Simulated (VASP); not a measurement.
Wanted: the native input for a VASP 6.6.1 run.

```yaml
Task: single point
Functional: PBE
Potentials_or_basis: VASP PAW PBE potentials, release 64 (Br, N, Hf_pv)
Cutoff: 520 eV
k_mesh: 6 × 7 × 3
Occupations: fermi-dirac, width 0.1 eV
Spin: no spin polarisation
Dipole_correction: no
Further_INCAR_settings: ALGO = Fast; EDIFF = 1e-06; NBANDS = 31
```

The structure of HfBrN lies in POSCAR:

```
HfBrN
1.0
    4.1236400000      0.0000000000      0.0000000000
    0.0000000000      3.5670770000      0.0000000000
    0.0000000000      0.0000000000      8.6589930000
Br N Hf
2 2 2
Direct
    0.2500000000      0.2500000000      0.3393000000
    0.7500000000      0.7500000000      0.6607000000
    0.2500000000      0.2500000000      0.9590000000
    0.7500000000      0.7500000000      0.0410000000
    0.2500000000      0.7500000000      0.1000000000
    0.7500000000      0.2500000000      0.9000000000
```

The input as run:

INCAR

```
  PREC = Accurate
  ENCUT = 520
  EDIFF = 1E-6
  ISMEAR = -1
  SIGMA = 0.1
  LREAL = False
  LASPH = True
  NELM = 100
  ALGO = Fast
  ISIF = 2
  LWAVE = False
  LCHARG = False
  GGA = PE
  NBANDS = 31
```

KPOINTS

```
regular mesh
0
Gamma
  6 7 3
```

Potentials or basis: VASP PAW PBE potentials, release 64 (Br, N, Hf_pv).

The run is started by

```sh
$ cat potpaw_PBE.64/Br/POTCAR potpaw_PBE.64/N/POTCAR potpaw_PBE.64/Hf_pv/POTCAR > POTCAR
$ mpirun -np 1 vasp_std > vasp.out
```

Results of the run:

The pressure is 0.3 GPa. The largest force is 0.457 eV/Å. The band gap on the k mesh is 2.10 eV, direct.

Caveat: spin-orbit coupling is left out, which moves the levels of the heavy elements; an odd mesh through Γ misses points on the zone boundary, where band edges often lie.

It took 62 s on 1 thread of Intel(R) Xeon(R) 6975P-C (Granite Rapids), with other jobs on the host, peak memory 0.3 GiB.
